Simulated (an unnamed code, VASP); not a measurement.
## Cross-check of Li2Se between VASP and the unnamed code

Aim: how closely do two programs agree when they are given the same cell, functional and k mesh? The cell comes out of the VASP series on this material, whose earlier steps may have relaxed, scaled or displaced it; both programs get it as it stands.

Main program and level: unnamed code; plane waves, with VASP 6.6.1 beside it; relaxation of cell and atoms at LDA and relaxation of cell and atoms at PBE.

## Step 1: The structure

The structure is cubic, space group Fm-3m (No. 225). The conventional cell has a = 5.846 Å, b = 5.846 Å, c = 5.846 Å, α = 90.00°, β = 90.00°, γ = 90.00°. Nearest to Se lie 8 Li at 2.53 Å. Nearest to Li lie 4 Se at 2.53 Å. Farther neighbours and most contacts between anions are not listed.

Coordinates:

```cif
data_structure
_symmetry_space_group_name_H-M 'P 1'
_symmetry_Int_Tables_number 1
_cell_length_a 4.1335
_cell_length_b 4.1335
_cell_length_c 4.1335
_cell_angle_alpha 60.000
_cell_angle_beta 60.000
_cell_angle_gamma 60.000
_cell_volume 49.94
loop_
_atom_site_label
_atom_site_type_symbol
_atom_site_fract_x
_atom_site_fract_y
_atom_site_fract_z
_atom_site_occupancy
Se1 Se 0.00000 0.00000 0.00000 1
Li2 Li 0.75000 0.75000 0.75000 1
Li3 Li 0.25000 0.25000 0.25000 1
```

## Step 2: unnamed code: relaxation of cell and atoms, LDA

The unnamed code runs on its default PAW (the set named soft_2) files.

The relaxed volume is the usual yardstick between codes: its relative difference is about their pressure difference at one cell divided by the bulk modulus.

input.yaml

```yaml
crystal:
  lattice:
    - [0.0, 2.9228609584, 2.9228609584]
    - [2.9228609584, 0.0, 2.9228609584]
    - [2.9228609584, 2.9228609584, 0.0]
  atoms:
    - { symbol: Se, position: [0.0, 0.0, 0.0] }
    - { symbol: Li, position: [0.75, 0.75, 0.75] }
    - { symbol: Li, position: [0.25, 0.25, 0.25] }
hamiltonian:
  xc: lda
  pseudopotentials: { kind: paw }
kpoints:
  mp_grid: { grid: [6, 6, 6] }
scf:
  occupations: { method: gaussian, width: 0.03 }
relax:
  f_tol: 0.01
  max_steps: 60
  cell: { stress_tol: 0.05 }
output:
  forces: true
  stress: true
```

Run with:

```console
> dft run input.yaml --threads 4 --pin off --max-ram 9216MiB --backend cpu --events-out ev --progress --plain --runs-dir out
```

Numbers of over 12 decimals in the logs are rounded to 6 here.

The program printed:

```text
Engine: dft, x86_64-unknown-linux-gnu
Pseudopotentials: kind: paw
Pseudopotential: Se, paw, valence charge 16, recommended cutoff 420 eV (normal), Se.paw
Pseudopotential: Li, paw, valence charge 3, recommended cutoff 420 eV (normal), Li.paw
Functional definition: SPW92
  exchange = slater_x
  correlation = pw_c
Crystal: 3 atoms, lattice volume = 49.941 Å³
Basis set: ecut = 420 eV, 941 PW (Γ)
Bands: 15, of which v1, the nominal top of the filled ones, is band 11 counted from 1 (10 counted from 0)
Symmetry: 48 space group operations
Space group: Fm-3m (ITA 225), of the structure as read, at distance tolerance 3.7e-5 Å
k-points: 16 of 216
Non-local potential: Se, projectors of the file, l = 0: 2, l = 1: 2, l = 2: 3, l = 3: 1
Non-local potential: Li, projectors of the file, l = 0: 3, l = 1: 2, l = 2: 1
PAW form: soft (Blöchl's): semilocal exchange-correlation on the pseudo side does not see the compensation charge
PAW frozen core: Se, regenerated for the run's functional, and the local potential with it (the file was generated under x = pbe(κ = 0.804, μ = 0.219515), c = pbe(β = 0.066725))
PAW one-centre angular grid: Se, 590 points (default); XC on 64 Gauss nodes
PAW one-centre angular grid: Li, 110 points (default); XC on 64 Gauss nodes
Initial density: superposition of atomic densities (neutral atoms: chi_scale 0, normalization atom), corrected by the library's trained network
Initial wavefunctions: pseudopotential atomic-orbital guess
Functional: x = slater, c = lda
SCF iter   1: F=—  HF=-5790.475282 eV  |F-HF|=—  |Δ(HF+E_count)|=         —  Δρ=5.58e-3  dr2=5.27e-3  ethr=1.77e-3  ⟨swp⟩=5.6  Hψ=1107  notcnv=0
preconditioner: auto → none  [insulator: Δε(μ)=2.756 eV  Ē_g=10.673 eV  σ=0.030 eV  W_gap=1.00  n_scr=14 (ndim 8)  ℏωp=14.9 eV  f_vac=0.039  D(μ)=0.00/eV (n_scr^D=0)  ε∞_Penn≈2.9]
SCF iter   2: F=—  HF=-5790.466115 eV  |F-HF|=—  |Δ(HF+E_count)|=   9.17e-3  Δρ=2.31e-3  dr2=9.93e-4  ethr=2.39e-5  ⟨swp⟩=2.0  Hψ=527  notcnv=0
SCF iter   3: F=—  HF=-5790.464651 eV  |F-HF|=—  |Δ(HF+E_count)|=   1.46e-3  Δρ=4.96e-4  dr2=1.29e-4  ethr=4.51e-6  ⟨swp⟩=2.0  Hψ=463  notcnv=0
SCF iter   4: F=—  HF=-5790.464577 eV  |F-HF|=—  |Δ(HF+E_count)|=   7.37e-5  Δρ=1.20e-4  dr2=5.03e-6  ethr=5.87e-7  ⟨swp⟩=2.0  Hψ=416  notcnv=0
SCF iter   5: F=—  HF=-5790.464575 eV  |F-HF|=—  |Δ(HF+E_count)|=   2.28e-6  Δρ=1.29e-5  dr2=7.29e-8  ethr=2.29e-8  ⟨swp⟩=2.0  Hψ=414  notcnv=0
SCF iter   6: F=-5790.464575 eV  HF=-5790.464575 eV  |F-HF|=1.54e-8  |Δ(HF+E_count)|=   6.17e-8  Δρ=2.11e-6  dr2=1.49e-9  ethr=3.31e-10  ⟨swp⟩=3.9  Hψ=764  notcnv=0
SCF 1 converged in 6 iterations: F = -5790.464575 eV  dr2 = 1.49e-9
  greatest PAW one-centre occupation: 1.000 electrons in one spin orbital (limit 2), on the Li atom at site 2 (counted from 0), in its partial waves of l = 0
relax step   1: F+E_penalty+E_count = -5790.46457475 eV  Δ(F+E_penalty+E_count) = +0.000e0 eV  max|allowed force component| = 1.234e-17 eV/Å  Δτ_max = 0.0000 Å  P = +0.076 GPa  Ω = 49.941 Å³  (6 SCF iters, dr2 threshold 1.00e-7 eV, accepted)
[...]
relax step   2: F+E_penalty+E_count = -5790.46458934 eV  Δ(F+E_penalty+E_count) = -1.459e-5 eV  max|allowed force component| = 4.163e-17 eV/Å  Δτ_max = 0.0000 Å  P = +0.016 GPa  Ω = 50.017 Å³  energy of the carried Pulay correction = -7.431e-6 eV  (3 SCF iters, dr2 threshold 1.43e-8 eV, accepted)
[...]
relax step   3: F+E_penalty+E_count = -5790.46459336 eV  Δ(F+E_penalty+E_count) = -4.018e-6 eV  max|allowed force component| = 4.626e-17 eV/Å  Δτ_max = 0.0000 Å  P = +0.016 GPa  Ω = 50.017 Å³  stress off target by 1.64e-2 GPa  SCF on the basis re-selected at this cell (its energy is not comparable with the rows above)  (3 SCF iters)
basis re-selected at this cell: Δ(F+E_penalty+E_count) = -4.018e-6 eV, ΔP = +0.000 GPa vs the last step (what re-selecting the basis moved, of the pressure what is left beyond the Pulay correction that the steps carried, after the strain that the cell walked since its last selection, with what the two solves' SCF thresholds leave and, on support functions, any second-order correction that the steps lacked; it is no m [...]
SCF converged after 3 iterations
Free energy (F): -5790.464593 eV
Harris-Foulkes:  -5790.464593 eV  (|F-HF|=1.00e-11)
Internal energy: -5790.464593 eV  (E = F + TS)
E sigma→0 (E₀):  -5790.464593 eV
Fermi energy:    5.207915 eV
--- Per-component energies (eV) ---
  E_band       = -580.193636
  E_kinetic    = 166.248485
  E_local      = -2951.645450  (includes V_loc(G=0)·N_el)
  E_nonlocal   = -656.040106
  E_hartree    = 1399.111976
  E_xc         = -126.779127
  E_vxc        = -128.737261  (∫ρ·V_xc dr)
  E_paw        = -1863.430368  (= ΣΔE_a)
  E_vpaw       = 191.757277  (= ΣTr[D̂ρ^β])
  E_aug_tail   = -0.000493  (compensation charges beyond the density's cutoff)
  E_ewald      = -1760.146872
  E_core_change = 2.217362  (= ΣΔE_core)
  E_smearing   = -0.000000  (= −TS)
  E_closure    = -0.000000  (closes the sum)
  Σ components = -5790.464593   (vs F -5790.464593, Δ=0.00e0)
--- Forces (eV/Å), atoms counted from 1 ---
  atom   1  Se     0.00000000     0.00000000    -0.00000000
  atom   2  Li    -0.00000000    -0.00000000    -0.00000000
  atom   3  Li     0.00000000     0.00000000     0.00000000
  max |Σ_I F_I| component: 1.39e-17 eV/Å
--- Stress (GPa, compression-positive) ---
        0.016397      -0.000000      -0.000000
       -0.000000       0.016397      -0.000000
       -0.000000      -0.000000       0.016397
  P = ⅓ Tr σ = 0.0164 GPa (0.164 kbar)
--- Relaxed structure (2 steps of the walk, 2 accepted, 1 SCFs on fresh bases) ---
  F+E_penalty+E_count = -5790.46459336 eV   max|allowed force component| = 4.626e-17 eV/Å   (the final SCF, on the basis selected at the relaxed cell)
  cell:  # Å, volume = 50.0173 Å³
    - [0, 2.924355, 2.924355]
    - [2.924355, 0, 2.924355]
    - [2.924355, 2.924355, 0]
  atoms:
    - { symbol: Se, position: [0, 0, 0] }
    - { symbol: Li, position: [0.750000, 0.750000, 0.750000] }
    - { symbol: Li, position: [0.25, 0.25, 0.25] }
```

Wall time 0.75 s (4 threads of AMD EPYC 7B13 (Zen 3), shared host); peak memory 0.38 GiB; 1.9 s of CPU time.

## Step 3: VASP: relaxation of cell and atoms, LDA

The same cell, functional (in two slightly different forms), mesh and smearing now go to VASP, with its own data sets and cutoff.

Lines of VASP's logs that name or quote its potential files are left out.

INCAR

```
SYSTEM = Li2Se
PREC = Accurate
ENCUT = 650
EDIFF = 1E-06
NELM = 100
ISMEAR = 0
SIGMA = 0.03
LREAL = .FALSE.
ALGO = Normal
GGA = CA
NBANDS = 12
LORBIT = 11
LWAVE = .FALSE.
LCHARG = .FALSE.
KPAR = 4
IBRION = 2
NSW = 50
ISIF = 3
EDIFFG = -0.006
```

POSCAR

```
Li2Se
1.0
    0.0000000000      2.9228609584      2.9228609584
    2.9228609584      0.0000000000      2.9228609584
    2.9228609584      2.9228609584      0.0000000000
Se Li
1 2
Direct
    0.0000000000      0.0000000000      0.0000000000
    0.7500000000      0.7500000000      0.7500000000
    0.2500000000      0.2500000000      0.2500000000
```

KPOINTS

```
Automatic mesh
0
Gamma
6 6 6
0 0 0
```

Potentials, in the order of the species: Se and Li_sv (LDA family, release 64).

Run with:

```console
> mpirun -np 4 vasp_std
```

The program printed:

```text
[banner, memory and clock lines left out]
running    4 mpi-ranks, on    1 nodes
 distrk:  each k-point on    1 cores,    4 groups
 distr:  one band on    1 cores,    1 groups

 POSCAR found type information on POSCAR SeLi
 POSCAR found :  2 types and       3 ions
 LDA part: xc-table for (Slater(with rela. corr.)+CA(PZ))
 , standard interpolation
 POSCAR, INCAR and KPOINTS ok, starting setup
 FFT: planning ... GRIDC
 FFT: planning ... GRID_SOFT
 FFT: planning ... GRID
 WAVECAR not read
 entering main loop
       N       E                     dE             d eps       ncg     rms          rms(c)
DAV:   1     0.431972081138E+02    0.43197E+02   -0.63610E+03   384   0.114E+03
DAV:   2    -0.535800283933E+01   -0.48555E+02   -0.46205E+02   460   0.202E+02
DAV:   3    -0.121802183177E+02   -0.68222E+01   -0.67763E+01   700   0.494E+01
DAV:   4    -0.124048737333E+02   -0.22466E+00   -0.22445E+00   520   0.110E+01
DAV:   5    -0.124078685423E+02   -0.29948E-02   -0.29947E-02   588   0.125E+00    0.286E+00
DAV:   6    -0.122122244884E+02    0.19564E+00   -0.23904E-01   444   0.203E+00    0.174E+00
DAV:   7    -0.121793034732E+02    0.32921E-01   -0.10584E-01   528   0.143E+00    0.727E-01
DAV:   8    -0.121787535749E+02    0.54990E-03   -0.13194E-02   496   0.710E-01    0.255E-01
DAV:   9    -0.121785829296E+02    0.17065E-03   -0.53453E-04   512   0.128E-01    0.143E-01
DAV:  10    -0.121786229026E+02   -0.39973E-04   -0.11111E-04   420   0.658E-02    0.577E-02
DAV:  11    -0.121786219184E+02    0.98414E-06   -0.11253E-05   540   0.252E-02    0.257E-02
DAV:  12    -0.121786216333E+02    0.28513E-06   -0.30723E-06   448   0.998E-03
   1 F= -.12178622E+02 E0= -.12178622E+02  d E =-.121786E+02
 curvature:   0.00 expect dE= 0.000E+00 dE for cont linesearch  0.000E+00
 trial: gam= 0.00000 g(F)=  0.406E-49 g(S)=  0.465E-05 ort = 0.000E+00 (trialstep = 0.100E+01)
 search vector abs. value=  0.465E-05
 reached required accuracy - stopping structural energy minimisation
```

From OUTCAR (step 3):

```text
ion  position               nearest neighbor table
   1  0.000  0.000  0.000-   2 2.53   2 2.53   2 2.53   2 2.53   3 2.53   3 2.53   3 2.53   3 2.53

  LATTYP: Found a face centered cubic cell.
 ALAT       =     5.8457219168

 Subroutine GETGRP returns: Found 48 space group operations
 (whereof 48 operations were pure point group operations)

The static configuration has the point symmetry O_h .

 Found     16 irreducible k-points:

   k-points           NKPTS =     16   k-points in BZ     NKDIM =     16   number of bands    NBANDS=     12

   dimension x,y,z NGX =    36 NGY =   36 NGZ =   36
   dimension x,y,z NGXF=    72 NGYF=   72 NGZF=   72

   ENCUT  =  650.0 eV  47.77 Ry    6.91 a.u.   8.59  8.59  8.59*2*pi/ulx,y,z

   NELECT =      12.0000    total number of electrons

 k-points in reciprocal lattice and weights: Automatic mesh
   0.00000000  0.00000000  0.00000000       0.005
   0.16666667  0.00000000  0.00000000       0.037
   0.33333333  0.00000000  0.00000000       0.037
   0.50000000  0.00000000  0.00000000       0.019
   0.16666667  0.16666667  0.00000000       0.028
   0.33333333  0.16666667  0.00000000       0.111
   0.50000000  0.16666667  0.00000000       0.111
  -0.33333333  0.16666667  0.00000000       0.111
  -0.16666667  0.16666667  0.00000000       0.056
[...]
-0.33333333  0.33333333  0.16666667       0.111
  -0.33333333  0.50000000  0.16666667       0.056

 average (electrostatic) potential at core
       1 -61.0012       2 -64.9593       3 -64.9593

 E-fermi :   1.6850

 k-point     1 :       0.0000    0.0000    0.0000
  band No.  band energies     occupation
    ...
      2     -42.1085      2.00000
      3     -10.1726      2.00000
      4       1.4673      2.00000
      5       1.4673      2.00000
      6       1.4673      2.00000
      7       5.0281      0.00000
      8       6.9649      0.00000
      9       6.9649      0.00000
     10       6.9649      0.00000
     11      12.2791      0.00000
    ...

 k-point     2 :       0.1667    0.0000    0.0000
  band No.  band energies     occupation
    ...
      2     -42.1107      2.00000
      3     -10.0773      2.00000
      4       0.3284      2.00000
      5       1.2879      2.00000
      6       1.2879      2.00000
      7       5.7505      0.00000
      8       7.3600      0.00000
      9       7.3600      0.00000
     10       7.7495      0.00000
     11      10.6649      0.00000
    ...

 k-point     3 :       0.3333    0.0000    0.0000
  band No.  band energies     occupation
    ...
      2     -42.1172      2.00000
      3      -9.8681      2.00000
      4      -1.1577      2.00000
      5       0.9901      2.00000
      6       0.9901      2.00000
      7       6.4694      0.00000
      8       7.5030      0.00000
      9       7.5030      0.00000
     10       9.0910      0.00000
     11      11.1872      0.00000
    ...

  Total        0.0098145      0.0098145      0.0098145      0.0000000     -0.0000000     -0.0000000
  in kB        0.3148652      0.3148652      0.3148652      0.0000000     -0.0000000     -0.0000000
  external PRESSURE =       0.3148652 kB  Pullay stress =       0.0000000 kB

  energy-cutoff  :      650.00
  volume of cell :       49.94
      direct lattice vectors                 reciprocal lattice vectors
     0.000000000  2.922860958  2.922860958    -0.171065270  0.171065270  0.171065270
     2.922860958  0.000000000  2.922860958     0.171065270 -0.171065270  0.171065270
     2.922860958  2.922860958  0.000000000     0.171065270  0.171065270 -0.171065270

 POSITION                                       TOTAL-FORCE (eV/Angst)
 -----------------------------------------------------------------------------------
      0.00000      0.00000      0.00000        -0.000000      0.000000     -0.000000
      4.38429      4.38429      4.38429        -0.000000      0.000000     -0.000000
      1.46143      1.46143      1.46143         0.000000     -0.000000      0.000000
 -----------------------------------------------------------------------------------
    total drift:                                0.000000      0.000000      0.000000

  FREE ENERGIE OF THE ION-ELECTRON SYSTEM (eV)
  ---------------------------------------------------
  free  energy   TOTEN  =       -12.1786216333 eV

  energy  without entropy=      -12.1786216333  energy(sigma->0) =      -12.17862163

 reached required accuracy - stopping structural energy minimisation

 total charge
# of ion       s       p       d       tot
------------------------------------------
    1        1.425   2.527   0.005   3.956
    2        2.022   0.077   0.000   2.099
    3        2.022   0.077   0.000   2.099
--------------------------------------------------
tot          5.469   2.681   0.005   8.155

[... 3 further parts left out ...]
```

The gap is read on the k-mesh alone, so it is an upper bound where the band edges lie off the mesh. The run keeps the 48 symmetry operations of its start, so it cannot find a distortion of lower symmetry.

## Step 4: Comparison

Known differences besides the PAW data sets themselves: the two LDA forms differ slightly; both relaxations stop at a tolerance, which leaves soft axes loose, and VASP keeps its plane-wave basis; the data sets hold 22 valence electrons in the unnamed code (default PAW (the set named soft_2) files) and 12 in VASP; the cutoff is 420 eV in the unnamed code and 650 eV in VASP; the unnamed code makes its cores anew for this functional, VASP keeps those of its LDA data sets; the unnamed code adds a Pulay correction to the stress that steers its cell, VASP none. Total energies have different zeros and are not compared.

Both answers:

| quantity | unnamed code | VASP | difference |
| --- | --- | --- | --- |
| volume (Å³) | 50.02 | 49.94 | +0.15 % |
| edge a after relaxation, in the typed setting (Å) | 4.136 | 4.133 | +0.05 % |

The walks stopped with 0.02 GPa left in the unnamed code and 0.03 GPa in VASP; each walk ends within a tolerance, so the volume difference is uncertain by about these residues over the bulk modulus, most in soft cells.

(Part 1 of 2 ends here.)

[Lines on the potential files, build, host, timing and source positions are cut from VASP's logs without a mark.]

[Logs are printed without paths, hosts, clocks, repeated set-up lines and the standing remarks that a program may print on its own settings, such as how far it seeks lower states.]

[Hosts, paths, dates, database ids (printed as entryN), source tags and the programs' standing remarks are cut or masked in the printed files.]
